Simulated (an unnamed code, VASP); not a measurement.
# Mg8HBr15 (a cell with a defect): VASP beside the unnamed code

```xyz
24
Lattice="7.6200 0.0000 0.0000 -3.8100 6.5991 0.0000 0.0000 0.0000 12.5200" Properties=species:S:1:pos:R:3 pbc="T T T"
Mg    0.0000    0.1366    0.0704
Mg    0.0000   -0.0003    6.2751
Mg   -1.7867    3.2313    0.0704
Mg   -1.9052    3.2997    6.2751
Mg    3.8100    0.0000    0.0428
Mg    3.8100    0.0000    6.2603
Mg    1.7867    3.2313    0.0704
Mg    1.9052    3.2997    6.2751
H     0.0000    2.1997    0.7647
Br    0.0000    2.1997    7.7866
Br   -1.8950    5.5051    1.5657
Br   -1.9017    5.5012    7.7807
Br    3.8100    2.1881    1.5657
Br    3.8100    2.1958    7.7807
Br    1.8950    5.5051    1.5657
Br    1.9017    5.5012    7.7807
Br    1.8956    1.1053    4.7481
Br    1.9201    1.0911   11.0333
Br    0.0000    4.3886    4.7481
Br    0.0000    4.4169   11.0333
Br    5.7244    1.1053    4.7481
Br    5.6999    1.0911   11.0333
Br    3.8100    4.3994    4.7612
Br    3.8100    4.3994   11.1644
```

Alike in both runs: functional PBE; k mesh 3 × 3 × 2; occupations fermi-dirac, width 0.01 eV; no spin polarisation.

The unnamed code relaxed the structure, and its values are those at the end. VASP's run is a single point on that final structure, the one shown.

```csv
,VASP,unnamed code
version,VASP 6.6.1,unnamed code
potentials or method,"VASP PAW PBE potentials, release 64 (Mg, H, Br)","plane-wave PAW, scalar-relativistic"
plane-wave cutoff (eV),520,420
valence electrons in the cell,122,186
```

```tsv
	VASP	unnamed code	unnamed code less VASP
gap on the k mesh at the Fermi level (eV)	4.52	4.53	+0.009
pressure (GPa)	1.0	1.1	+0.12
rms of the force components (eV/Å)	0.008	0.005	-0.0033
```

The two sets of potentials don't hold the same shells in valence. The unnamed code warned: «stress_scf_threshold_loose».

Expect the measured gap to be larger: semilocal functionals such as PBE lack the derivative discontinuity.

How long it took:

- unnamed code: 189 s of wall time on 1 thread of an Arm Neoverse V2, started by `dft run input.yaml --threads 1 --pin off --max-ram 3072MiB --backend cpu --events-out ev --progress --plain --runs-dir out`.

Each time is that of a single run on a host shared with other jobs, which can slow it. The unnamed code's time covers its whole relaxation, of 7 steps. The unnamed code was a development build.
